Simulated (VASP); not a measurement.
# CaGa15As16 (a cell with a defect) in VASP: a series of runs

CaGa15As16 (a cell with a defect) is run at these levels: PBE; tasks: single point.

Everything below comes from runs of VASP 6.6.1. Logs are shortened: lines on timing, memory, paths and dates and some standing lists are left out, and cuts for length are marked.

## Step 1: The cell of the first run

The cell holds a defect, 32 atoms: a = 9.812 Å, b = 9.812 Å, c = 9.812 Å, α = 109.47°, β = 109.47°, γ = 109.47°.

## Step 2: Single point, PBE

Input file INCAR:

```
SYSTEM = CaGa15As16
ALGO = Normal ; EDIFF = 1E-6
ENCUT = 400 ; GGA = PE
GGA_COMPAT = .FALSE. ; ISIF = 2
ISMEAR = 0 ; LASPH = .TRUE.
LCHARG = .FALSE. ; LREAL = Auto
LWAVE = .FALSE. ; NBANDS = 164
NELECT = 284.0 ; NELM = 120
PREC = Accurate ; SIGMA = 0.01
```

Input file KPOINTS:

```
Automatic mesh
0
Gamma
  1 1 1
  0.25 0.25 0.25
```

Input file POSCAR:

```
CaGa15As16
1.0
   -5.6649742000      5.6649742000     -5.6649742000
    5.6649742000      5.6649742000      5.6649742000
    5.6649742000     -5.6649742000     -5.6649742000
Ga Ca As
15 1 16
Direct
   -0.0039842223     -0.0039842223     -0.0078908245
   -0.0039066022      0.2500000000      0.7539842223
   -0.0039066022      0.5039842223      0.5000000000
   -0.0039842223      0.7421091755      0.2460157777
    0.2500000000     -0.0039066022      0.7539842223
    0.2500000000      0.5039842223      0.2460933978
    0.2500000000      0.7500000000      0.0000000000
    0.5039842223     -0.0039066022      0.5000000000
    0.5039842223      0.2500000000      0.2460933978
    0.5039066022      0.5039066022      0.0078908245
    0.5039066022      0.7578908245      0.7539066022
    0.7421091755     -0.0039842223      0.2460157777
    0.7500000000      0.2500000000      0.0000000000
    0.7578908245      0.5039066022      0.7539066022
    0.7500000000      0.7500000000      0.5000000000
    0.2500000000      0.2500000000      0.5000000000
   -0.0015479767     -0.0015479767      0.7445168319
   -0.0324155835      0.2500000000      0.5000000000
   -0.0015479767      0.4945168319      0.2484520233
    0.0054831681      0.7539351914      0.0039351914
    0.2500000000     -0.0324155835      0.5000000000
    0.2500000000      0.2500000000      0.2175844165
    0.2500000000      0.5015479767     -0.0039351914
    0.2500000000      0.7460648086      0.7515479767
    0.4945168319     -0.0015479767      0.2484520233
    0.5015479767      0.2500000000     -0.0039351914
    0.5324155835      0.5324155835      0.7824155835
    0.5015479767      0.7460648086      0.5000000000
    0.7539351914      0.0054831681      0.0039351914
    0.7460648086      0.2500000000      0.7515479767
    0.7460648086      0.5015479767      0.5000000000
    0.7539351914      0.7539351914      0.2554831681
```

Potentials or basis: VASP PAW PBE potentials, release 64 (Ga_d, Ca_sv, As).

Run with:

```
$ cat potpaw_PBE.64/Ga_d/POTCAR potpaw_PBE.64/Ca_sv/POTCAR potpaw_PBE.64/As/POTCAR > POTCAR
$ mpirun -np 1 vasp_std > vasp.out
```

OUTCAR:

```text
SYSTEM = CaGa15As16
   EDIFF = 1E-6
   ENCUT = 400
   GGA = PE
   ISIF = 2
   ISMEAR = 0
   LASPH = .TRUE.
   LREAL = Auto
   NELECT = 284.0
   NELM = 120
   PREC = Accurate

 ion  position               nearest neighbor table
   1  0.996  0.996  0.992-  22 2.41  17 2.45  20 2.45  29 2.45
   2  0.996  0.250  0.754-  18 2.41  30 2.45  23 2.45  17 2.45
   3  0.996  0.504  0.500-  18 2.41  31 2.45  19 2.45  24 2.45
   4  0.996  0.742  0.246-  21 2.41  19 2.45  20 2.45  32 2.45
   5  0.250  0.996  0.754-  21 2.41  24 2.45  17 2.45  26 2.45
   6  0.250  0.504  0.246-  22 2.41  23 2.45  19 2.45  28 2.45
[... 24 lines left out ...]
  31  0.746  0.502  0.500-  15 2.43   3 2.45  14 2.45   9 2.45
  32  0.754  0.754  0.255-  15 2.43  10 2.45  12 2.45   4 2.45

  LATTYP: Found a body centered cubic cell.
 ALAT       =    11.3299484000

  Lattice vectors:

 A1 = (  -5.6649742000,   5.6649742000,  -5.6649742000)
 A2 = (   5.6649742000,   5.6649742000,   5.6649742000)
 A3 = (   5.6649742000,  -5.6649742000,  -5.6649742000)

Analysis of symmetry for initial positions (statically):
=====================================================================
 Subroutine PRICEL returns:
 Original cell was already a primitive cell.

 Routine SETGRP: Setting up the symmetry group for a
 body centered cubic supercell.

 Subroutine GETGRP returns: Found 24 space group operations
 (whereof  2 operations were pure point group operations)
 out of a pool of 48 trial point group operations.

The static configuration has the point symmetry C_1h.
 The point group associated with its full space group is T_d .

Analysis of symmetry for dynamics (positions and initial velocities):
=====================================================================
 Subroutine PRICEL returns:
 Original cell was already a primitive cell.

 Routine SETGRP: Setting up the symmetry group for a
 body centered cubic supercell.

 Subroutine GETGRP returns: Found 24 space group operations
 (whereof  2 operations were pure point group operations)
 out of a pool of 48 trial point group operations.

The dynamic configuration has the point symmetry C_1h.
 The point group associated with its full space group is T_d .

 Subroutine INISYM returns: Found 24 space group operations
 (whereof  2 operations are pure point group operations),
 and found     1 'primitive' translations

----------------------------------------------------------------------------------------

                                     Primitive cell

  volume of cell :     727.1999

  direct lattice vectors                    reciprocal lattice vectors
    -5.664974200  5.664974200 -5.664974200     0.000000000  0.088261655 -0.088261655
     5.664974200  5.664974200  5.664974200     0.088261655  0.088261655  0.000000000
     5.664974200 -5.664974200 -5.664974200     0.088261655  0.000000000 -0.088261655

  length of vectors
     9.812023138  9.812023138  9.812023138     0.124820830  0.124820830  0.124820830

  position of ions in fractional coordinates (direct lattice)
     0.996015778  0.996015778  0.992109175
     0.996093398  0.250000000  0.753984222
     0.996093398  0.503984222  0.500000000
     0.996015778  0.742109175  0.246015778
     0.250000000  0.996093398  0.753984222
     0.250000000  0.503984222  0.246093398
[... 24 lines left out ...]
     0.746064809  0.501547977  0.500000000
     0.753935191  0.753935191  0.255483168

  ion indices of the primitive-cell ions
   primitive index   ion index
                 1           1
                 2           2
                 3           3
                 4           4
                 5           5
                 6           6
[... 24 lines left out ...]
                31          31
                32          32

----------------------------------------------------------------------------------------

 KPOINTS: Automatic mesh

Automatic generation of k-mesh.
 Grid dimensions read from file:
 generate k-points for:    1    1    1

 Generating k-lattice:

  Cartesian coordinates                     Fractional coordinates (reciprocal lattice)
     0.000000000  0.088261655 -0.088261655     1.000000000  0.000000000  0.000000000
     0.088261655  0.088261655  0.000000000     0.000000000  1.000000000  0.000000000
     0.088261655  0.000000000 -0.088261655     0.000000000  0.000000000  1.000000000

  Length of vectors
     0.124820830  0.124820830  0.124820830

  Shift w.r.t. Gamma in fractional coordinates (k-lattice)
     0.250000000  0.250000000  0.250000000

 Subroutine IBZKPT returns following result:
 ===========================================

 Found      1 irreducible k-points:

 Following reciprocal coordinates:
            Coordinates               Weight
  0.250000  0.250000  0.250000      2.000000
   k-points           NKPTS =      1   k-points in BZ     NKDIM =      1   number of bands    NBANDS=    164
   number of dos      NEDOS =    301   number of ions     NIONS =     32
   total plane-waves  NPLWV = 262144
   dimension x,y,z NGX =    64 NGY =   64 NGZ =   64
   dimension x,y,z NGXF=   128 NGYF=  128 NGZF=  128
   ions per type =              15   1  16
   NGX,Y,Z   is equivalent  to a cutoff of  10.84, 10.84, 10.84 a.u.
   NGXF,Y,Z  is equivalent  to a cutoff of  21.69, 21.69, 21.69 a.u.
 SYSTEM =  CaGa15As16
   PREC   = accura    normal or accurate (medium, high low for compatibility)
   ISTART =      0    job   : 0-new  1-cont  2-samecut
   ICHARG =      2    charge: 1-file 2-atom 10-const
   ISPIN  =      1    spin polarized calculation?
   LNONCOLLINEAR =      F non collinear calculations
   LSORBIT =      F    spin-orbit coupling
   LASPH  =      T    aspherical Exc in radial PAW
   ENCUT  =  400.0 eV  29.40 Ry    5.42 a.u.  16.00 16.00 16.00*2*pi/ulx,y,z
   NELM   =    120;   NELMIN=  2; NELMDL= -5     # of ELM steps
   EDIFF  = 0.1E-05   stopping-criterion for ELM
   LREAL  =      T    real-space projection
   EDIFFG = 0.1E-04   stopping-criterion for IOM
   NSW    =      0    number of steps for IOM
   IBRION =     -1    ionic relax: 0-MD 1-quasi-New 2-CG
   NFREE  =      0    steps in history (QN), initial steepest desc. (CG)
   ISIF   =      2    stress and relaxation
   ISYM   =      2    0-nonsym 1-usesym 2-fastsym
   POTIM  = 0.5000    time-step for ionic-motion
   TEBEG  =    0.0;   TEEND  =   0.0 temperature during run
   PSTRESS=    0.0 pullay stress
   NELECT =     284.0000    total number of electrons
   NUPDOWN=      -1.0000    fix difference up-down
   EMIN   =  10.00;   EMAX   =-10.00  energy-range for DOS
   EFERMI =   0.00;   METHOD = LEGACY
   ISMEAR =     0;   SIGMA  =   0.01  broadening in eV -4-tet -1-fermi 0-gaus
   EFERMI_NEDOS =   21; number of points for ismear=-14 and -15
   IALGO  =     38    algorithm
   IMIX   =      4    mixing-type and parameters
     AMIX     =   0.40;   BMIX     =  1.00
     AMIX_MAG =   1.60;   BMIX_MAG =  1.00
  volume/ion in A,a.u.               =      22.72       153.36
  Fermi-wavevector in a.u.,A,eV,Ry     =   1.196639  2.261319 19.482780  1.431944
  Thomas-Fermi vector in A             =   2.332574
   LORBIT       =      0    0 simple, 1 ext, 2 COOP (PROOUT), +10 PAW based schemes
   GGA     = PE    functional components
   LHFCALC =     F    Hartree Fock is set to
   AEXX    =    0.0000 exact exchange contribution
   IVDW    =     0    specifies the selected vdW correction
   LEPSILON=     F    determine dielectric tensor
   LRPA    =     F    only Hartree local field effects (RPA)
 non-spin polarized calculation
 Gauss-broadening in eV      SIGMA  =   0.01
  energy-cutoff  :      400.00
  volume of cell :      727.20
 maximum number of plane-waves:     13172
 NGX is ok and might be reduce to    64
   NGX = 31   NGY = 31   NGZ = 31

 number of electron     284.0000041 magnetization

 Free energy of the ion-electron system (eV)
  ---------------------------------------------------
  ext. energy  EPLUGINS =         0.00000000
  ---------------------------------------------------
  free energy    TOTEN  =      -131.45217052 eV

  energy without entropy =     -131.43674429  energy(sigma->0) =     -131.44445741

 E-fermi :   3.5557     XC(G=0):  -9.5099

 val. band max:        3.5526733037   @ k =   0.2500   0.2500   0.2500
 cond. band min:       5.3835937166   @ k =   0.2500   0.2500   0.2500
 fundamental gap:      1.8309204129
 Fermi energy:         3.5557189022

 k-point     1 :       0.2500    0.2500    0.2500
  band No.  band energies     occupation
      1     -36.5538      2.00000
      2     -17.6410      2.00000
      3     -17.6410      2.00000
      4     -17.6410      2.00000
      5     -11.0243      2.00000
      6     -11.0150      2.00000
[... 146 lines left out ...]
    153       6.0077      0.00000
    154       6.1172      0.00000
 [bands above 154 left out]

------------------------ aborting loop because EDIFF is reached ----------------------------------------

  FORCE on cell =-STRESS in cart. coord.  units (eV):
  Direction    XX          YY          ZZ          XY          YZ          ZX
  --------------------------------------------------------------------------------------
  -------------------------------------------------------------------------------------
  Total       14.6349303     14.6349303     14.6349303      0.0000000      0.0000000     -0.0000000
  in kB       32.2438908     32.2438908     32.2438908      0.0000000      0.0000000     -0.0000000
  external PRESSURE =      32.2438908 kB  Pullay stress =       0.0000000 kB

 VOLUME and BASIS-vectors are now :
 -----------------------------------------------------------------------------
  energy-cutoff  :      400.00
  volume of cell :      727.20
      direct lattice vectors                 reciprocal lattice vectors
    -5.664974200  5.664974200 -5.664974200     0.000000000  0.088261655 -0.088261655
     5.664974200  5.664974200  5.664974200     0.088261655  0.088261655  0.000000000
     5.664974200 -5.664974200 -5.664974200     0.088261655  0.000000000 -0.088261655

 POSITION                                       TOTAL-FORCE (eV/Angst)
 -----------------------------------------------------------------------------------
      5.62027      5.66453     -5.62027        -0.003833     -0.000558      0.003833
      0.04470      2.78779     -8.49790         0.003833     -0.003833     -0.000558
      0.04470      5.66541     -5.62027         0.003833      0.000558      0.003833
     -0.04470      8.45276     -2.83205        -0.003833     -0.003833      0.000558
      8.49790      2.78779     -0.04470         0.000558     -0.003833     -0.003833
      2.83293      2.87719      0.04470         0.000558      0.003833      0.003833
[... 24 lines left out ...]
      1.44731      4.23521     -4.21767        -0.004401      0.011538     -0.004401
      1.44731      7.09474     -1.44731        -0.004401     -0.011538      0.004401
 -----------------------------------------------------------------------------------
    total drift:                               -0.000121     -0.000159      0.000121

  FREE ENERGIE OF THE ION-ELECTRON SYSTEM (eV)
  ---------------------------------------------------
  free  energy   TOTEN  =      -131.4521705225 eV

  energy  without entropy=     -131.4367442905  energy(sigma->0) =     -131.44445741
```

Wall time 6.6 min (1 thread of Intel Xeon 8259CL, shared host); peak memory 0.58 GiB.

What came out:

```yaml
Free_energy: -131.4522 eV
Largest_force: 0.028 eV/Å
```

Forces on the atoms (eV/Å):
```
Ga  -0.004 -0.001  0.004
Ga   0.004 -0.004 -0.001
Ga   0.004  0.001  0.004
Ga  -0.004 -0.004  0.001
Ga   0.001 -0.004 -0.004
Ga   0.001  0.004  0.004
Ga   0.000  0.000  0.000
Ga  -0.004  0.001 -0.004
Ga  -0.004  0.004 -0.001
Ga   0.004 -0.001 -0.004
Ga   0.004  0.004  0.001
Ga  -0.001 -0.004  0.004
Ga   0.000  0.000  0.000
Ga  -0.001  0.004 -0.004
Ga   0.000  0.000  0.000
Ca   0.000  0.000  0.000
As   0.004 -0.012 -0.004
As   0.016 -0.016  0.016
As   0.004  0.004  0.012
As  -0.012 -0.004  0.004
As  -0.016 -0.016 -0.016
As  -0.016  0.016  0.016
As   0.012 -0.004 -0.004
As   0.012  0.004  0.004
As  -0.012  0.004 -0.004
As   0.004 -0.004 -0.012
As   0.016  0.016 -0.016
As   0.004  0.012  0.004
As  -0.004 -0.004  0.012
As  -0.004  0.004 -0.012
As  -0.004  0.012 -0.004
As  -0.004 -0.012  0.004
```

Levels at points of the mesh, in eV from the Fermi level:
| k point | band 139 | band 140 | band 141 | band 142 | band 143 | band 144 | band 145 | band 146 | band 147 | band 148 |
| --- | --- | --- | --- | --- | --- | --- | --- | --- | --- | --- |
| (0.25, 0.25, 0.25) | -0.34 | -0.34 | 0.00 | 0.00 | 0.00 | 1.83 | 1.83 | 1.83 | 2.03 | 2.45 |

Caveat: the k points lie up to 0.78 Å⁻¹ apart; the cell carries a net charge on a neutralising background, which shifts energy and pressure; the cell is charged against a uniform background, so pressure and absolute levels hang on convention.

## Step 3: Single point, PBE

Input file INCAR:

```
SYSTEM = CaGa15As16
PREC = Accurate
ENCUT = 400
EDIFF = 1E-6
ISMEAR = 0
SIGMA = 0.01
LREAL = Auto
LASPH = .TRUE.
NELM = 120
ALGO = Normal
ISIF = 2
LWAVE = .FALSE.
LCHARG = .TRUE.
GGA = PE
LELF = .TRUE.
LVHAR = .TRUE.
NELECT = 284.0
NBANDS = 164
GGA_COMPAT = .FALSE.
```

KPOINTS is that of step 2.

POSCAR: that of step 2 with these lines changed.

```diff
@@ -2,5 +2,5 @@
 1.0
-   -5.6649742000      5.6649742000     -5.6649742000
-    5.6649742000      5.6649742000      5.6649742000
-    5.6649742000     -5.6649742000     -5.6649742000
+   -5.6649742041      5.6649742041     -5.6649742041
+    5.6649742041      5.6649742041      5.6649742041
+    5.6649742041     -5.6649742041     -5.6649742041
 Ga Ca As
```

Potentials or basis: VASP PAW PBE potentials, release 64 (Ga_d, Ca_sv, As).

Run with:

```
$ cat potpaw_PBE.64/Ga_d/POTCAR potpaw_PBE.64/Ca_sv/POTCAR potpaw_PBE.64/As/POTCAR > POTCAR
$ mpirun -np 1 vasp_std > vasp.out
```

OUTCAR:

```text
SYSTEM = CaGa15As16
   PREC = Accurate
   ENCUT = 400
   EDIFF = 1E-6
   ISMEAR = 0
   LREAL = Auto
   LASPH = .TRUE.
   NELM = 120
   ISIF = 2
   GGA = PE
   NELECT = 284.0

 ion  position               nearest neighbor table
   1  0.996  0.996  0.992-  22 2.41  17 2.45  20 2.45  29 2.45
   2  0.996  0.250  0.754-  18 2.41  30 2.45  23 2.45  17 2.45
   3  0.996  0.504  0.500-  18 2.41  31 2.45  19 2.45  24 2.45
   4  0.996  0.742  0.246-  21 2.41  19 2.45  20 2.45  32 2.45
   5  0.250  0.996  0.754-  21 2.41  24 2.45  26 2.45  17 2.45
   6  0.250  0.504  0.246-  22 2.41  23 2.45  19 2.45  28 2.45
[... 24 lines left out ...]
  31  0.746  0.502  0.500-  15 2.43   3 2.45  14 2.45   9 2.45
  32  0.754  0.754  0.255-  15 2.43  10 2.45  12 2.45   4 2.45

  LATTYP: Found a body centered cubic cell.
 ALAT       =    11.3299484082

  Lattice vectors:

 A1 = (  -5.6649742041,   5.6649742041,  -5.6649742041)
 A2 = (   5.6649742041,   5.6649742041,   5.6649742041)
 A3 = (   5.6649742041,  -5.6649742041,  -5.6649742041)

Analysis of symmetry for initial positions (statically):
[... 217 lines left out ...]
 Fermi energy:         3.5557188835

 k-point     1 :       0.2500    0.2500    0.2500
  band No.  band energies     occupation
      1     -36.5538      2.00000
      2     -17.6410      2.00000
      3     -17.6410      2.00000
      4     -17.6410      2.00000
      5     -11.0243      2.00000
      6     -11.0150      2.00000
[... 146 lines left out ...]
    153       6.0077      0.00000
    154       6.1172      0.00000
 [bands above 154 left out]

------------------------ aborting loop because EDIFF is reached ----------------------------------------

  FORCE on cell =-STRESS in cart. coord.  units (eV):
  Direction    XX          YY          ZZ          XY          YZ          ZX
  --------------------------------------------------------------------------------------
  -------------------------------------------------------------------------------------
  Total       14.6349292     14.6349292     14.6349292     -0.0000000      0.0000000      0.0000000
  in kB       32.2438883     32.2438883     32.2438883     -0.0000000      0.0000000      0.0000000
  external PRESSURE =      32.2438883 kB  Pullay stress =       0.0000000 kB

 VOLUME and BASIS-vectors are now :
 -----------------------------------------------------------------------------
  energy-cutoff  :      400.00
  volume of cell :      727.20
      direct lattice vectors                 reciprocal lattice vectors
    -5.664974204  5.664974204 -5.664974204     0.000000000  0.088261655 -0.088261655
     5.664974204  5.664974204  5.664974204     0.088261655  0.088261655  0.000000000
     5.664974204 -5.664974204 -5.664974204     0.088261655  0.000000000 -0.088261655

 POSITION                                       TOTAL-FORCE (eV/Angst)
 -----------------------------------------------------------------------------------
      5.62027      5.66453     -5.62027        -0.003833     -0.000558      0.003833
      0.04470      2.78779     -8.49790         0.003833     -0.003833     -0.000558
      0.04470      5.66541     -5.62027         0.003833      0.000558      0.003833
     -0.04470      8.45276     -2.83205        -0.003833     -0.003833      0.000558
      8.49790      2.78779     -0.04470         0.000558     -0.003833     -0.003833
      2.83293      2.87719      0.04470         0.000558      0.003833      0.003833
[... 24 lines left out ...]
      1.44731      4.23521     -4.21767        -0.004401      0.011538     -0.004401
      1.44731      7.09474     -1.44731        -0.004401     -0.011538      0.004401
 -----------------------------------------------------------------------------------
    total drift:                               -0.000121     -0.000159      0.000121

  FREE ENERGIE OF THE ION-ELECTRON SYSTEM (eV)
  ---------------------------------------------------
  free  energy   TOTEN  =      -131.4521705534 eV

  energy  without entropy=     -131.4367443215  energy(sigma->0) =     -131.44445744
```

It took 7.5 min on 1 thread of Intel Xeon 8259CL, shared host; peak memory 0.58 GiB.

What came out:

| Property | Result |
| --- | --- |
| Free energy | -131.4522 eV |
| Largest force | 0.028 eV/Å |

Forces on the atoms (eV/Å):
```
Ga  -0.004 -0.001  0.004
Ga   0.004 -0.004 -0.001
Ga   0.004  0.001  0.004
Ga  -0.004 -0.004  0.001
Ga   0.001 -0.004 -0.004
Ga   0.001  0.004  0.004
Ga   0.000  0.000  0.000
Ga  -0.004  0.001 -0.004
Ga  -0.004  0.004 -0.001
Ga   0.004 -0.001 -0.004
Ga   0.004  0.004  0.001
Ga  -0.001 -0.004  0.004
Ga   0.000  0.000  0.000
Ga  -0.001  0.004 -0.004
Ga   0.000  0.000  0.000
Ca   0.000  0.000  0.000
As   0.004 -0.012 -0.004
As   0.016 -0.016  0.016
As   0.004  0.004  0.012
As  -0.012 -0.004  0.004
As  -0.016 -0.016 -0.016
As  -0.016  0.016  0.016
As   0.012 -0.004 -0.004
As   0.012  0.004  0.004
As  -0.012  0.004 -0.004
As   0.004 -0.004 -0.012
As   0.016  0.016 -0.016
As   0.004  0.012  0.004
As  -0.004 -0.004  0.012
As  -0.004  0.004 -0.012
As  -0.004  0.012 -0.004
As  -0.004 -0.012  0.004
```

Caveat: the k points lie up to 0.78 Å⁻¹ apart; the cell carries a net charge on a neutralising background, which shifts energy and pressure; the cell is charged against a uniform background, so pressure and absolute levels hang on convention.

(Part 1 of 2 ends here.)
